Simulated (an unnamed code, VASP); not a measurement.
# AlP in two plane-wave programs, part 2 of 2

Wanted: the spread between two codes on one cell, functional and k mesh. The cell is taken from a series of runs on this material, whose earlier steps may have relaxed, scaled, displaced or heated it; both programs get it as it stands.

VASP 6.6.1 and the unnamed code.

So far: Starting point; VASP: zone-centre phonons, LDA.

### Step 3. The unnamed code: zone-centre phonons, LDA

Level of this step: the unnamed code beside VASP: Kohn-Sham DFT, plane waves, LDA (unnamed code).

The unnamed code runs on its PAW soft_1 files.

The same cell, functional (in two slightly different forms) and mesh now go to the unnamed code, which takes its cutoff from its data sets.

input.yaml reads:

```yaml
crystal:
  lattice:
    - [0.0, 2.7457386405, 2.6354405446]
    - [2.7457386405, 0.0, 2.6354405446]
    - [2.7457386405, 2.7457386405, 0.0]
  atoms:
    - { symbol: Al, position: [0.0, 0.0, 0.0] }
    - { symbol: P, position: [0.75, 0.75, 0.75] }
kpoints:
  mp_grid: { grid: [12, 12, 12] }
hamiltonian:
  xc: lda
  pseudopotentials: { kind: paw, paw: { folder: soft_1 }, xc_functional: pbe }
scf:
  occupations: { method: fixed }
output:
  eigenvalues: true
phonons:
  method: dfpt
  dielectric: true
  rigid_motions: translations
```

Run with:

```sh
> dft run input.yaml --threads 4 --pin off --max-ram 10240MiB --backend cpu --events-out ev --progress --plain --runs-dir out
```

Numbers of over 12 decimals in the logs are rounded to 6 here.

Log:

```text
Engine: dft, aarch64-unknown-linux-gnu
Pseudopotentials: kind: paw
Pseudopotential: Al, paw, valence charge 3, recommended cutoff 420 eV (normal), soft_1/Al.paw
Pseudopotential: P, paw, valence charge 5, recommended cutoff 420 eV (normal), soft_1/P.paw
Functional definition: SPW92
  exchange = slater_x
  correlation = pw_c
Crystal: 2 atoms, lattice volume = 39.738 Å³
Basis set: ecut = 420 eV, 773 PW (Γ), exchange–correlation on 54×54×54 points (8 copies of the dense FFT grid, shifted against one another)
Bands: 8, of which v1, the nominal top of the filled ones, is band 4 counted from 1 (3 counted from 0)
Symmetry: 8 space group operations
k-points: 868 of 1728 (irreducible under 1 space group operation, time reversal used)
Non-local potential: Al, projectors of the file, l = 0: 2, l = 1: 2, l = 2: 1
Non-local potential: P, projectors of the file, l = 0: 2, l = 1: 2, l = 2: 1
PAW form: soft (Blöchl's): semilocal exchange-correlation on the pseudo side does not see the compensation charge
PAW frozen core: Al, regenerated for the run's functional, and the local potential with it (the file was generated under x = pbe(κ = 0.804, μ = 0.219515), c = pbe(β = 0.066725))
PAW frozen core: P, regenerated for the run's functional, and the local potential with it (the file was generated under x = pbe(κ = 0.804, μ = 0.219515), c = pbe(β = 0.066725))
PAW one-centre angular grid: Al, 110 points (default); XC on 64 Gauss nodes
PAW one-centre angular grid: P, 110 points (default); XC on 64 Gauss nodes
Initial density: superposition of atomic densities (chi_scale 0.1, normalization cell, long waves kept (reshape's long-wave potential 0.00 eV rms))
Initial wavefunctions: pseudopotential atomic-orbital guess
Functional: x = slater, c = lda
SCF iter   1: F=—  HF=-1240.422934 eV  |F-HF|=—  |Δ(HF+E_count)|=         —  Δρ=4.57e-2  dr2=1.08e0  ethr=3.10e-3  ⟨swp⟩=5.4  Hψ=51382  notcnv=0  defer=1695
preconditioner: auto → none  [insulator: Δε(μ)=1.871 eV  Ē_g=10.285 eV  n_scr=8 (ndim 8)  ℏωp=16.7 eV  f_vac=0.000  ε∞_Penn≈3.6]
SCF iter   2: F=—  HF=-1240.064605 eV  |F-HF|=—  |Δ(HF+E_count)|=   3.58e-1  Δρ=1.81e-2  dr2=9.09e-2  ethr=3.10e-3  ⟨swp⟩=3.4  Hψ=20156  notcnv=0  defer=1684
SCF iter   3: F=—  HF=-1240.035471 eV  |F-HF|=—  |Δ(HF+E_count)|=   2.91e-2  Δρ=5.92e-3  dr2=1.08e-2  ethr=1.14e-3  ⟨swp⟩=2.0  Hψ=8424  notcnv=0  defer=1730
SCF iter   4: F=—  HF=-1240.032060 eV  |F-HF|=—  |Δ(HF+E_count)|=   3.41e-3  Δρ=5.31e-4  dr2=1.13e-4  ethr=1.35e-4  ⟨swp⟩=3.0  Hψ=10819  notcnv=0  defer=1720
SCF iter   5: F=—  HF=-1240.032029 eV  |F-HF|=—  |Δ(HF+E_count)|=   3.09e-5  Δρ=4.73e-5  dr2=1.16e-6  ethr=1.41e-6  ⟨swp⟩=2.6  Hψ=11915  notcnv=0  defer=1716
SCF iter   6: F=—  HF=-1240.032029 eV  |F-HF|=—  |Δ(HF+E_count)|=   2.87e-7  Δρ=1.60e-5  dr2=7.64e-8  ethr=1.45e-8  ⟨swp⟩=2.4  Hψ=10945  notcnv=0  defer=1252
SCF iter   7: F=—  HF=-1240.032029 eV  |F-HF|=—  |Δ(HF+E_count)|=   2.35e-8  Δρ=1.94e-6  dr2=1.07e-9  ethr=9.55e-10  ⟨swp⟩=2.3  Hψ=10141  notcnv=0  defer=1253
SCF iter   8: F=-1240.032029 eV  HF=-1240.032029 eV  |F-HF|=3.18e-12  |Δ(HF+E_count)|=  2.45e-10  Δρ=1.08e-7  dr2=5.48e-12  ethr=1.25e-12  ⟨swp⟩=10.4  Hψ=58314  notcnv=0
SCF 1 converged in 8 iterations: F = -1240.032029 eV  dr2 = 5.48e-12
  greatest PAW one-centre occupation: 0.771 electrons in one spin orbital (limit 2), on the P atom at site 1 (counted from 0), in its partial waves of l = 0
NSCF: frozen V_eff on 3 k-points
DFPT response loops at Γ: preconditioner auto → none (the input reference at scf.mixing.eps_inf says where Resta's filter doesn't serve); β = 0.50; Broyden in place of MSR1
── the response to a field inside a basis, on 12×12×12 k-points: an SCF that follows is theirs, and a resumed run solves both again ──
Bands: 5, of which v1, the nominal top of the filled ones, is band 4 counted from 1 (3 counted from 0)
k-points: 468 of 1728 (irreducible under 2 space group operations, time reversal used)
Initial density: handed on by an earlier stage of this run
Initial wavefunctions: pseudopotential atomic-orbital guess (no wavefunctions were taken with the density)
Eigensolver: Dense (468 Hₖ)
SCF iter   1: F=—  HF=-1240.031716 eV  |F-HF|=—  |Δ(HF+E_count)|=         —  Δρ=4.30e-5  dr2=1.01e-7  ethr=1.00e-1
preconditioner: auto → none  [insulator: Δε(μ)=1.267 eV  Ē_g=7.794 eV  n_scr=8 (ndim 8)  ℏωp=16.7 eV  f_vac=0.000  ε∞_Penn≈5.6]
SCF iter   2: F=-1240.031716 eV  HF=-1240.031716 eV  |F-HF|=4.14e-8  |Δ(HF+E_count)|=   1.22e-7  Δρ=2.17e-5  dr2=2.58e-8  ethr=1.27e-9
SCF 1 converged in 2 iterations: F = -1240.031716 eV  dr2 = 2.58e-8
DFPT response loops at Γ: mixed as the last ones told, above
SCF converged after 8 iterations
Free energy (F): -1240.032029 eV
Harris-Foulkes:  -1240.032029 eV  (|F-HF|=3.18e-12)
Internal energy: -1240.032029 eV  (E = F + TS)
E sigma→0 (E₀):  -1240.032029 eV
Fermi energy:    5.208868 eV
--- Per-component energies (eV) ---
  E_band       = 4.563123
  E_kinetic    = 92.854956
  E_local      = -78.105247  (includes V_loc(G=0)·N_el)
  E_nonlocal   = 44.715203
  E_hartree    = 24.411321
  E_xc         = -110.167662
  E_vxc        = -91.469372  (∫ρ·V_xc dr)
  E_paw        = -974.690577  (= ΣΔE_a)
  E_vpaw       = -12.255074  (= ΣTr[D̂ρ^β])
  E_aug_tail   = -0.000004  (compensation charges beyond the density's cutoff)
  E_ewald      = -239.223087
  E_core_change = 0.173068  (= ΣΔE_core)
  E_smearing   = -0.000000  (= −TS)
  E_closure    = 0.000000  (closes the sum)
  Σ components = -1240.032029   (vs F -1240.032029, Δ=0.00e0)
--- Band table (eV; the first three rows and the last of 868) ---
  k-point 0: bands = ["-6.5574", "5.0264", "5.0264", "5.2089", "8.3800", "9.5696", "9.6177", "9.6177"]
  k-point 1: bands = ["-6.4778", "4.4307", "4.9443", "5.0927", "8.7222", "9.6750", "9.7557", "9.8085"]
  k-point 2: bands = ["-6.2444", "3.1680", "4.7443", "4.9319", "8.6638", "10.0200", "10.0443", "10.7492"]
  k-point 867: bands = ["-4.8037", "-0.5947", "4.1427", "4.4701", "7.7899", "9.6391", "10.0650", "13.2410"]
--- Phonons (Γ-DFPT): 4 representative perturbations + reference, on 868 of 1728 k-points (Σ response iterations 12) ---
  k mesh reduced under 1 symmetry operation, with k and −k counted as one. Each operation leaves every solved perturbation unchanged. A smaller set is not considered because the run solves the response to a homogeneous field
  ASR residual: 4.995e-5 → 0.000e0 eV/Å²; symmetrization residual: 7.577e-7 eV/Å²
  ASR residual per site (eV/Å²): 2.10e-5 4.99e-5
  Γ frequencies (cm⁻¹): 0.00 0.00 0.00 439.21 446.50 446.50
  ε∞ (high-frequency dielectric tensor):
        8.419584     0.000000     0.000000
        0.000000     8.419584     0.000000
        0.000000     0.000000     8.213573
  ε⁰ (static dielectric tensor: ions relaxed, cell fixed):
       10.633781     0.000000    -0.000000
        0.000000    10.633781     0.000000
       -0.000000     0.000000    10.211476
  ε⁰ − ε∞ (ionic part):
        2.214197     0.000000    -0.000000
        0.000000     2.214197     0.000000
       -0.000000     0.000000     1.997903
  softest optical mode at Γ: 439.21 cm⁻¹; the repairs (sum rule, projections) moved no ω² at Γ by more than (0.70 cm⁻¹)²
  Born effective charges Z* (e; rows j = field, columns β = displacement):
    site 0:
         2.26726    0.00000    0.00000
         0.00000    2.26726    0.00000
        -0.00000    0.00000    2.11854
    site 1:
        -2.26726    0.00000   -0.00000
         0.00000   -2.26726   -0.00000
         0.00000   -0.00000   -2.11854
  Z* charge neutrality: 6.030e-4 e pre-enforcement
  solved inside a basis spanned on kpoints, on 12×12×12 k-points, its susceptibility summed on 16×16×16: ε∞ is read to err by 2.4e-2, Z* by 7.6e-3 e (field_mesh: kpoints solves on kpoints); Z* is corrected for what the basis lacks
  optical modes at Γ without the LO–TO term, one row a degenerate level:
      ω (cm⁻¹)  modes    IR ((D/Å)²/amu)
        439.21      1             7.1807
        446.50      2            16.4485
  optical modes at Γ + LO–TO along q̂ = [1.0000, 0.0000, 0.0000]:
      ω (cm⁻¹)  modes    IR ((D/Å)²/amu)
        439.21      1             7.1807
        446.50      1             8.2242
        501.78      1             8.2242
  optical modes at Γ + LO–TO along q̂ = [0.0000, 1.0000, 0.0000]:
      ω (cm⁻¹)  modes    IR ((D/Å)²/amu)
        439.21      1             7.1807
        446.50      1             8.2242
        501.78      1             8.2242
  optical modes at Γ + LO–TO along q̂ = [0.0000, 0.0000, 1.0000]:
      ω (cm⁻¹)  modes    IR ((D/Å)²/amu)
        446.50      2            16.4485
        489.73      1             7.1807
```

It took 50 s on 4 threads of Arm Neoverse V2, shared host; peak memory 1.1 GiB.

### Step 4. Differences

Known differences besides the potentials themselves: the two LDA forms differ slightly; fixed occupations in the unnamed code, narrow Gaussian smearing in VASP; VASP's response is taken on the typed mesh, the unnamed code refines its own for the field response alone; the cutoff is 420 eV in the unnamed code and 500 eV in VASP; VASP's log shows a relativistic correction to its local exchange, the unnamed code's none. Total energies have different zeros and are not compared.

The two programs side by side:

```csv
quantity,unnamed code,VASP,difference
ε∞ xx,8.42,8.44,-0.28 %
ε∞ yy,8.42,8.44,-0.28 %
ε∞ zz,8.21,8.24,-0.31 %
Born charge of Al1 (mean of the diagonal) (e),2.22,2.21,0.00
Born charge of P2 (mean of the diagonal) (e),-2.22,-2.21,0.00
optical mode 1 (cm⁻¹),439.2,439.7,-0.11 %
optical mode 2 to 3 (cm⁻¹),446.5,447.1,-0.13 %
```

Modes are paired by rising frequency, not by their patterns, so a pair may set unlike modes beside each other; they are those without the splitting of longitudinal modes.

### Step 5. Summary of results

```yaml
r_m_s_difference_of_the_optical_zone_centre_modes_each_program_s_sorted_by_frequency_zone_centre_phonons_lda: 0.55 cm⁻¹
```

**Reading.** The r.m.s. difference of the optical zone-centre modes, each program's sorted by frequency is 0.55 cm⁻¹ (zone-centre phonons, LDA). Such differences can come from data sets, numerical settings and the points named under the comparisons, not from the functional's error against experiment.

[Lines on the potential files, build, host, timing and source positions are cut from VASP's logs without a mark.]

[Logs are printed without paths, hosts, clocks, repeated set-up lines and the standing remarks that a program may print on its own settings, such as how far it seeks lower states.]

[Hosts, paths, dates, database ids (printed as entryN), source tags and the programs' standing remarks are cut or masked in the printed files.]

[VASP runs that did not converge can be left out without a line of their own.]
